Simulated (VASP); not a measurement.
## A vacancy on the Pt site in a supercell of InPt3 (Yixunite)

How easily does a vacancy on the Pt site form in InPt3 (Yixunite)? The host is relaxed first, then a supercell is run with and without the defect. The start is a cell from a database of measured crystal structures.

Method: PBEsol; plane waves and PAW (Pt, In), in the first sound run; inputs show where later runs differ, in VASP 6.6.1.

Report form: the programs' logs are mostly left out.

**1. The host crystal**

Symmetry: Pm-3m, No. 221, cubic system. The conventional cell has a = 3.988 Å, b = 3.988 Å, c = 3.988 Å, α = 90.00°, β = 90.00°, γ = 90.00°. Nearest to Pt lie 8 Pt at 2.82 Å and 4 In at 2.82 Å. Nearest to In lie 12 Pt at 2.82 Å. Farther neighbours are not listed.

Structure file:

```cif
data_structure
_symmetry_space_group_name_H-M 'P 1'
_symmetry_Int_Tables_number 1
_cell_length_a 3.9880
_cell_length_b 3.9880
_cell_length_c 3.9880
_cell_angle_alpha 90.000
_cell_angle_beta 90.000
_cell_angle_gamma 90.000
_cell_volume 63.43
loop_
_atom_site_label
_atom_site_type_symbol
_atom_site_fract_x
_atom_site_fract_y
_atom_site_fract_z
_atom_site_occupancy
Pt1 Pt 0.50000 0.00000 0.50000 1
Pt2 Pt 0.00000 0.50000 0.50000 1
Pt3 Pt 0.50000 0.50000 0.00000 1
In4 In 0.00000 0.00000 0.00000 1
```

**2. Relaxing the host crystal**

The later steps need the crystal at this functional's own lattice; a raised cutoff keeps the stress reliable while the cell changes.

INCAR

```
SYSTEM = InPt3
PREC = Accurate
ENCUT = 350
EDIFF = 1E-06
NELM = 120
ISMEAR = 1
SIGMA = 0.15
LREAL = .FALSE.
ALGO = Normal
GGA = PS
NBANDS = 22
LASPH = .TRUE.
LORBIT = 11
LWAVE = .FALSE.
LCHARG = .FALSE.
IBRION = 2
NSW = 40
ISIF = 3
EDIFFG = -0.02
POTIM = 0.4
```

POSCAR

```
InPt3
1.0
    3.9880000000      0.0000000000      0.0000000000
    0.0000000000      3.9880000000      0.0000000000
    0.0000000000      0.0000000000      3.9880000000
Pt In
3 1
Direct
    0.5000000000      0.0000000000      0.5000000000
    0.0000000000      0.5000000000      0.5000000000
    0.5000000000      0.5000000000      0.0000000000
    0.0000000000      0.0000000000      0.0000000000
```

KPOINTS

```
Automatic mesh
0
Gamma
4 4 4
0 0 0
```

The projector-augmented-wave data sets are Pt and In (PBE family, release 64).

Launch:

```
$ export OMP_NUM_THREADS=5
$ mpirun -np 1 vasp_std
```

The job ended after 33 s (1 × NVIDIA H100 80GB HBM3, 81559 MiB with 1 MPI rank of AMD EPYC 7R13 (Zen 3), card shared with another run, shared host; peak memory 1.6 GiB).

This run has no spin polarisation. Its electron count is odd, so without a moment it is a metal by construction. The k-mesh is coarse for a metal. The PAW data sets were made with PBE, which is usual practice but a small mismatch for other functionals. The data set In keeps the semicore shell frozen, which is cheaper and a little less accurate. The run keeps the 48 symmetry operations of its start, so it cannot find a distortion of lower symmetry.

Little changed from the start: no atom moved by 0.005 Å and no cell edge by 0.1 %.

This step gave:

```
electronic cycles                               : 24
electrons                                       : 33
free energy (TOTEN)                             : -25.51 eV
energy at zero smearing                         : -25.52 eV
Fermi energy                                    : 9.894 eV
labelled metallic, from the levels on this mesh : yes
```

The run ended after 3 ionic steps, 0.000 eV below its first step, once forces and stress met EDIFFG = -0.02.

**3. The supercell without the defect**

System of this step: InPt3 (Yixunite). The cell holds 64 atoms: 48 Pt and 16 In. Its edges and angles: a = 11.288 Å, b = 11.288 Å, c = 11.288 Å, α = 60.0°, β = 60.0°, γ = 60.0°. It derives from InPt3 (Yixunite).

The same cell, mesh and cutoff without the defect give the energy to subtract and, in a gapped host, the band edges to count from, so that most errors cancel.

INCAR

```
SYSTEM = InPt3
PREC = Normal
ENCUT = 300
EDIFF = 1E-05
NELM = 120
ISMEAR = 1
SIGMA = 0.2
LREAL = Auto
ALGO = Fast
GGA = PS
NBANDS = 308
LASPH = .TRUE.
LORBIT = 11
LWAVE = .FALSE.
LCHARG = .FALSE.
```

POSCAR

```
InPt3
1.0
    0.0000000000      7.9821166588      7.9821166588
    7.9821166588      0.0000000000      7.9821166588
    7.9821166588      7.9821166588      0.0000000000
Pt In
48 16
Direct
    0.0000000000      0.2500000000      0.0000000000
    0.5000000000      0.2500000000      0.0000000000
    0.0000000000      0.7500000000      0.0000000000
    0.0000000000      0.2500000000      0.5000000000
    0.2500000000      0.5000000000      0.2500000000
    0.5000000000      0.7500000000      0.0000000000
    0.5000000000      0.2500000000      0.5000000000
    0.7500000000      0.5000000000      0.2500000000
    0.0000000000      0.7500000000      0.5000000000
    0.2500000000      0.0000000000      0.2500000000
    0.2500000000      0.5000000000      0.7500000000
    0.5000000000      0.7500000000      0.5000000000
    0.7500000000      0.0000000000      0.2500000000
    0.7500000000      0.5000000000      0.7500000000
    0.2500000000      0.0000000000      0.7500000000
    0.7500000000      0.0000000000      0.7500000000
    0.2500000000      0.0000000000      0.0000000000
    0.7500000000      0.0000000000      0.0000000000
    0.2500000000      0.5000000000      0.0000000000
    0.2500000000      0.0000000000      0.5000000000
    0.5000000000      0.2500000000      0.2500000000
    0.7500000000      0.5000000000      0.0000000000
    0.7500000000      0.0000000000      0.5000000000
    0.0000000000      0.2500000000      0.2500000000
    0.2500000000      0.5000000000      0.5000000000
    0.5000000000      0.7500000000      0.2500000000
    0.5000000000      0.2500000000      0.7500000000
    0.7500000000      0.5000000000      0.5000000000
    0.0000000000      0.7500000000      0.2500000000
    0.0000000000      0.2500000000      0.7500000000
    0.5000000000      0.7500000000      0.7500000000
    0.0000000000      0.7500000000      0.7500000000
    0.0000000000      0.0000000000      0.2500000000
    0.5000000000      0.0000000000      0.2500000000
    0.0000000000      0.5000000000      0.2500000000
    0.0000000000      0.0000000000      0.7500000000
    0.2500000000      0.2500000000      0.5000000000
    0.5000000000      0.5000000000      0.2500000000
    0.5000000000      0.0000000000      0.7500000000
    0.7500000000      0.2500000000      0.5000000000
    0.0000000000      0.5000000000      0.7500000000
    0.2500000000      0.7500000000      0.5000000000
    0.2500000000      0.2500000000      0.0000000000
    0.5000000000      0.5000000000      0.7500000000
    0.7500000000      0.7500000000      0.5000000000
    0.7500000000      0.2500000000      0.0000000000
    0.2500000000      0.7500000000      0.0000000000
    0.7500000000      0.7500000000      0.0000000000
    0.0000000000      0.0000000000      0.0000000000
    0.5000000000      0.0000000000      0.0000000000
    0.0000000000      0.5000000000      0.0000000000
    0.0000000000      0.0000000000      0.5000000000
    0.2500000000      0.2500000000      0.2500000000
    0.5000000000      0.5000000000      0.0000000000
    0.5000000000      0.0000000000      0.5000000000
    0.7500000000      0.2500000000      0.2500000000
    0.0000000000      0.5000000000      0.5000000000
    0.2500000000      0.7500000000      0.2500000000
    0.2500000000      0.2500000000      0.7500000000
    0.5000000000      0.5000000000      0.5000000000
    0.7500000000      0.7500000000      0.2500000000
    0.7500000000      0.2500000000      0.7500000000
    0.2500000000      0.7500000000      0.7500000000
    0.7500000000      0.7500000000      0.7500000000
```

KPOINTS

```
Automatic mesh
0
Gamma
3 3 3
0 0 0
```

The job ended after 1.8 min (1 × NVIDIA H100 80GB HBM3, 81559 MiB with 1 MPI rank; peak memory 2 GiB).

Numbers from this step:

```
electronic cycles       : 15
electrons               : 528
free energy (TOTEN)     : -406.7835 eV
energy at zero smearing : -406.7535 eV
Fermi energy            : 9.949 eV
```

The host is treated as a metal, as its relaxation found a gap under 0.3 eV or none, and only the neutral defect is run.

**4. Reference Pt**

This step: PBEsol; plane waves and PAW (Pt) (VASP 6.6.1).

System of this step: Pt. The structure is cubic, space group Fm-3m (No. 225). Conventional cell: a = 3.920 Å, b = 3.920 Å, c = 3.920 Å, α = 90.00°, β = 90.00°, γ = 90.00°. Nearest to Pt lie 12 Pt at 2.77 Å.

The reference for Pt is its crystal, relaxed at the cutoff of the large cell.

INCAR

```
SYSTEM = Pt
PREC = Normal
ENCUT = 300
EDIFF = 1E-05
NELM = 120
ISMEAR = 1
SIGMA = 0.1
LREAL = Auto
ALGO = Fast
GGA = PS
NBANDS = 11
LASPH = .TRUE.
LORBIT = 11
LWAVE = .FALSE.
LCHARG = .FALSE.
IBRION = 2
NSW = 25
ISIF = 3
EDIFFG = -0.02
POTIM = 0.4
```

POSCAR

```
Pt
1.0
    0.0000000000      1.9600000000      1.9600000000
    1.9600000000      0.0000000000      1.9600000000
    1.9600000000      1.9600000000      0.0000000000
Pt
1
Direct
    0.0000000000      0.0000000000      0.0000000000
```

KPOINTS

```
Automatic mesh
0
Gamma
12 12 12
0 0 0
```

The projector-augmented-wave data sets are Pt (PBE family, release 64).

Elapsed: 96 s, on 1 × NVIDIA H100 80GB HBM3, 81559 MiB with 1 MPI rank; peak memory 1.6 GiB.

Relaxation path:

```tsv
step	energy less that of the first step (eV)	largest force (eV/Å)	pressure (GPa)	volume (Å³)
1	0.0000	0.0000	-1.30	15.06
2	0.0010	0.0000	2.67	14.85
3	-0.0002	0.0000	-0.01	14.99
```

```tsv
conventional cell, symmetrised	before	after	change
a (Å)	3.920	3.914	-0.1 %
b (Å)	3.920	3.914	-0.1 %
c (Å)	3.920	3.914	-0.1 %
volume (Å³/atom)	15.06	14.99	-0.4 %
```

The relaxed structure:

```xyz
1
Lattice="0.0000 1.9571 1.9571 1.9571 0.0000 1.9571 1.9571 1.9571 0.0000" Properties=species:S:1:pos:R:3 pbc="T T T"
Pt    0.0000    0.0000    0.0000
```

Numbers from this step:

```yaml
electronic_cycles: 21
electrons: 10
free_energy_toten: -6.972 eV
energy_at_zero_smearing: -6.972 eV
fermi_energy: 11.24 eV
```

The run ended after 3 ionic steps, 0.000 eV below its first step, once forces and stress met EDIFFG = -0.02.

Energy at zero smearing: -6.97150 eV.

**5. Reference In**

This step: PBEsol; plane waves and PAW (In) (VASP 6.6.1).

System of this step: In. It takes space group I4/mmm (No. 139, tetragonal). Conventional cell: a = 3.246 Å, b = 3.246 Å, c = 4.939 Å, α = 90.00°, β = 90.00°, γ = 90.00°. In has 12 In at 3.25 to 3.37 Å nearest.

In is not exchanged here; its energy serves the host's formation enthalpy.

INCAR, as its differences from that of step 4:

```diff
@@ -1,2 +1,2 @@
-SYSTEM = Pt
+SYSTEM = In
 PREC = Normal
@@ -10,4 +10,3 @@
 GGA = PS
-NBANDS = 11
-LASPH = .TRUE.
+NBANDS = 7
 LORBIT = 11
```

POSCAR

```
In
1.0
   -1.6228100628      1.6228100628      2.4694200000
    1.6228100628     -1.6228100628      2.4694200000
    1.6228100628      1.6228100628     -2.4694200000
In
1
Direct
    0.0000000000      0.0000000000      0.0000000000
```

KPOINTS

```
Automatic mesh
0
Gamma
11 11 11
0 0 0
```

The projector-augmented-wave data sets are In (PBE family, release 64).

Run time: 52 s. Hardware: 1 × NVIDIA H100 80GB HBM3, 81559 MiB with 1 MPI rank; peak memory 1.6 GiB.

The run keeps the 16 symmetry operations of its start, so it cannot find a distortion of lower symmetry.

The steps of the relaxation:

```tsv
step	energy less that of the first step (eV)	largest force (eV/Å)	pressure (GPa)	volume (Å³)
1	0.0000	0.0000	-0.43	26.01
2	-0.0005	0.0000	-0.06	25.80
3	-0.0006	0.0000	0.08	25.71
4	-0.0006	0.0000	0.11	25.68
5	-0.0009	0.0000	0.11	25.67
6	-0.0018	0.0000	0.14	25.65
7	-0.0019	0.0000	0.16	25.64
8	-0.0019	0.0000	-0.07	25.79
```

```tsv
conventional cell, symmetrised	before	after	change
a (Å)	3.246	3.270	+0.7 %
b (Å)	3.246	3.270	+0.7 %
c (Å)	4.939	4.825	-2.3 %
volume (Å³/atom)	26.01	25.79	-0.8 %
```

The relaxed structure:

```xyz
1
Lattice="-1.6348 1.6348 2.4126 1.6348 -1.6348 2.4126 1.6348 1.6348 -2.4126" Properties=species:S:1:pos:R:3 pbc="T T T"
In    0.0000    0.0000    0.0000
```

This step gave:

```
electronic cycles       : 30
electrons               : 3
free energy (TOTEN)     : -2.971 eV
energy at zero smearing : -2.971 eV
Fermi energy            : 4.966 eV
```

The run ended after 8 ionic steps, 0.002 eV below its first step, once forces and stress met EDIFFG = -0.02.

Energy at zero smearing: -2.97124 eV.

**6. Relaxing the defect**

This step: PBEsol; plane waves and PAW (Pt, In) (VASP 6.6.1).

System of this step: In16Pt47 (Yixunite). The cell holds 63 atoms: 47 Pt and 16 In. Its edges and angles: a = 11.288 Å, b = 11.288 Å, c = 11.288 Å, α = 60.0°, β = 60.0°, γ = 60.0°. It derives from InPt3 (Yixunite). Nearest the centre at fractional (0.000, 0.250, 0.000): Pt29 at 2.82 Å, Pt45 at 2.82 Å, In55 at 2.82 Å, Pt21 at 2.82 Å, In58 at 2.82 Å, Pt23 at 2.82 Å, Pt16 at 2.82 Å, Pt32 at 2.82 Å.

The host is treated as a metal, since its gap is under 0.3 eV or closed. The run keeps 16 symmetry operations, which cuts the number of k-points but bars distortions that break them. The atoms relax at the host's fixed cell.

INCAR

```
SYSTEM = In16Pt47
PREC = Normal
ENCUT = 300
EDIFF = 1E-05
NELM = 120
ISMEAR = 1
SIGMA = 0.2
LREAL = Auto
ALGO = Fast
GGA = PS
NBANDS = 303
LASPH = .TRUE.
LORBIT = 11
LWAVE = .FALSE.
LCHARG = .TRUE.
IBRION = 2
NSW = 50
ISIF = 2
EDIFFG = -0.03
POTIM = 0.4
MAXMIX = 40
ISYM = 2
```

POSCAR

```
In16Pt47
1.0
    0.0000000000      7.9821166588      7.9821166588
    7.9821166588      0.0000000000      7.9821166588
    7.9821166588      7.9821166588      0.0000000000
Pt In
47 16
Direct
    0.5000000000      0.2500000000      0.0000000000
    0.0000000000      0.7500000000      0.0000000000
    0.0000000000      0.2500000000      0.5000000000
    0.2500000000      0.5000000000      0.2500000000
    0.5000000000      0.7500000000      0.0000000000
    0.5000000000      0.2500000000      0.5000000000
    0.7500000000      0.5000000000      0.2500000000
    0.0000000000      0.7500000000      0.5000000000
    0.2500000000      0.0000000000      0.2500000000
    0.2500000000      0.5000000000      0.7500000000
    0.5000000000      0.7500000000      0.5000000000
    0.7500000000      0.0000000000      0.2500000000
    0.7500000000      0.5000000000      0.7500000000
    0.2500000000      0.0000000000      0.7500000000
    0.7500000000      0.0000000000      0.7500000000
    0.2500000000      0.0000000000      0.0000000000
    0.7500000000      0.0000000000      0.0000000000
    0.2500000000      0.5000000000      0.0000000000
    0.2500000000      0.0000000000      0.5000000000
    0.5000000000      0.2500000000      0.2500000000
    0.7500000000      0.5000000000      0.0000000000
    0.7500000000      0.0000000000      0.5000000000
    0.0000000000      0.2500000000      0.2500000000
    0.2500000000      0.5000000000      0.5000000000
    0.5000000000      0.7500000000      0.2500000000
    0.5000000000      0.2500000000      0.7500000000
    0.7500000000      0.5000000000      0.5000000000
    0.0000000000      0.7500000000      0.2500000000
    0.0000000000      0.2500000000      0.7500000000
    0.5000000000      0.7500000000      0.7500000000
    0.0000000000      0.7500000000      0.7500000000
    0.0000000000      0.0000000000      0.2500000000
    0.5000000000      0.0000000000      0.2500000000
    0.0000000000      0.5000000000      0.2500000000
    0.0000000000      0.0000000000      0.7500000000
    0.2500000000      0.2500000000      0.5000000000
    0.5000000000      0.5000000000      0.2500000000
    0.5000000000      0.0000000000      0.7500000000
    0.7500000000      0.2500000000      0.5000000000
    0.0000000000      0.5000000000      0.7500000000
    0.2500000000      0.7500000000      0.5000000000
    0.2500000000      0.2500000000      0.0000000000
    0.5000000000      0.5000000000      0.7500000000
    0.7500000000      0.7500000000      0.5000000000
    0.7500000000      0.2500000000      0.0000000000
    0.2500000000      0.7500000000      0.0000000000
    0.7500000000      0.7500000000      0.0000000000
    0.0000000000      0.0000000000      0.0000000000
    0.5000000000      0.0000000000      0.0000000000
    0.0000000000      0.5000000000      0.0000000000
    0.0000000000      0.0000000000      0.5000000000
    0.2500000000      0.2500000000      0.2500000000
    0.5000000000      0.5000000000      0.0000000000
    0.5000000000      0.0000000000      0.5000000000
    0.7500000000      0.2500000000      0.2500000000
    0.0000000000      0.5000000000      0.5000000000
    0.2500000000      0.7500000000      0.2500000000
    0.2500000000      0.2500000000      0.7500000000
    0.5000000000      0.5000000000      0.5000000000
    0.7500000000      0.7500000000      0.2500000000
    0.7500000000      0.2500000000      0.7500000000
    0.2500000000      0.7500000000      0.7500000000
    0.7500000000      0.7500000000      0.7500000000
```

KPOINTS

```
Automatic mesh
0
Gamma
3 3 3
0 0 0
```

PAW data sets: Pt and In (PBE family, release 64).

The job ended after 14 min (1 × NVIDIA H100 80GB HBM3, 81559 MiB with 1 MPI rank; peak memory 2.2 GiB).

Step by step:

```tsv
step	energy less that of the first step (eV)	largest force (eV/Å)
1	0.0000	0.7676
2	-0.1139	0.5569
3	-0.1887	0.2339
4	-0.1948	0.1436
5	-0.2165	0.0972
6	-0.2214	0.0955
7	-0.2206	0.1422
8	-0.2226	0.1109
9	-0.2375	0.0918
```

The atoms that moved most (Å):

```tsv
atom	dx	dy	dz	length
In48	0.083	0.000	0.083	0.118
In50	-0.083	0.000	-0.083	0.118
In55	-0.083	0.000	0.083	0.118
In58	0.083	0.000	-0.083	0.118
Pt40	0.000	0.004	-0.024	0.024
Pt21	-0.024	0.004	0.000	0.024
Pt23	-0.024	-0.004	0.000	0.024
Pt42	0.000	-0.004	-0.024	0.024
```

The stop cut the electronic loop of the last step short, so that step is set aside; the step before it may be unsound too where the loop had begun to diverge.

The run met its time limit with a largest force of 0.09 eV/Å at its last finished step, short of the threshold. The session uses it under a looser, picked bar, without proof that a minimum is near.

**7. Putting the energies together**

This step: point defect, PBEsol; plane waves and PAW (VASP 6.6.1).

No new run; the numbers come from the runs before.

Numbers from this step:

```
formation energy of the neutral defect : 1.248 eV
host formation enthalpy                : -0.3841 eV/atom
```

Formation energy:

```tsv
formation energy (eV)	largest move (Å)
1.248	0.1181
```

The formation energy is the energy of the relaxed defect cell less that of the perfect cell, with each removed atom booked to its reference and each added atom taken from it.

References, in eV an atom: Pt -6.972 (crystal Fm-3m) and In -2.971 (crystal I4/mmm). They were run at the supercell's cutoff and functional, without U, and count both elements from their own phases.

**8. What came out**

- formation energy at charge 0: 1.248 eV
- host formation enthalpy: -0.384 eV/atom

In words: A vacancy on the Pt site costs 1.25 eV, with every exchanged atom at the energy of its element. With metallic smearing the value can move by tenths of an eV with the k mesh. The supercell of 64 atoms is small, so interactions between images remain. A relaxation stopped short of its threshold, at a residual force of 0.09 eV/Å, so the energy of that state, where it is used, is an upper bound.

[Lines on the potential files, build, host, timing and source positions are cut from VASP's logs without a mark.]

[Logs are printed without paths, hosts, clocks, repeated set-up lines and the standing remarks that a program may print on its own settings, such as how far it seeks lower states.]

[Hosts, paths, dates, database ids (printed as entryN), source tags and the programs' standing remarks are cut or masked in the printed files.]

[In band tables of VASP the shares of atoms and orbitals are scaled to a sum of 1 inside the atoms' spheres.]

[Runs that stopped without an error message from VASP are left out.]
